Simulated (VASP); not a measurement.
Set up this calculation in VASP 6.6.1, as the native input.

- Task: single point
- Functional: PBEsol
- Potentials or basis: VASP PAW PBE potentials, release 64 (Ta_pv, Si, As)
- Cutoff: 520 eV
- k mesh: 7 × 7 × 4
- Occupations: gaussian, width 0.1 eV
- Spin: no spin polarisation
- Dipole correction: no
- Further INCAR settings: ALGO = Normal; EDIFF = 1e-07; NBANDS = 29

The structure of TaSiAs lies in POSCAR:

```
TaSiAs
1.0
    3.4990000000      0.0000000000      0.0000000000
    0.0000000000      3.4990000000      0.0000000000
    0.0000000000      0.0000000000      7.8570000000
Ta Si As
2 2 2
Direct
    0.5000000000      0.0000000000      0.2560000000
    1.0000000000      0.5000000000      0.7440000000
    1.0000000000      0.0000000000      0.0000000000
    0.5000000000      0.5000000000      0.0000000000
    0.5000000000      0.0000000000      0.6090000000
    1.0000000000      0.5000000000      0.3910000000
```

One way to write it, as run:

INCAR

```
SYSTEM = TaSiAs
  PREC = Accurate
  ENCUT = 520
  EDIFF = 1E-7
  ISMEAR = 0
  SIGMA = 0.1
  LREAL = .False.
  LASPH = .True.
  NELM = 100
  ALGO = Normal
  ISIF = 2
  LWAVE = .False.
  LCHARG = .True.
  GGA = PS
  LELF = .True.
  LVHAR = .True.
  NBANDS = 29
```

KPOINTS

```
regular mesh
0
Gamma
  7 7 4
  0 0 0
```

Potentials or basis: VASP PAW PBE potentials, release 64 (Ta_pv, Si, As).

The run is started by

```console
$ cat potpaw_PBE.64/Ta_pv/POTCAR potpaw_PBE.64/Si/POTCAR potpaw_PBE.64/As/POTCAR > POTCAR
$ mpirun -np 1 vasp_std > vasp.out
```

It gave:

```json
{"Pressure": "-2.0 GPa", "Largest force": "0.151 eV/Å", "Band gap on the k mesh": "zero (bands 20 and 21 overlap by 0.47 eV)"}
```

Caveat: the PAW data sets were made with another functional, which shifts forces and pressure a little; spin-orbit coupling is left out, which moves the levels of the heavy elements.

It took 2.1 min on 1 thread of Intel Xeon 8259CL, with other jobs on the host, peak memory 0.26 GiB.
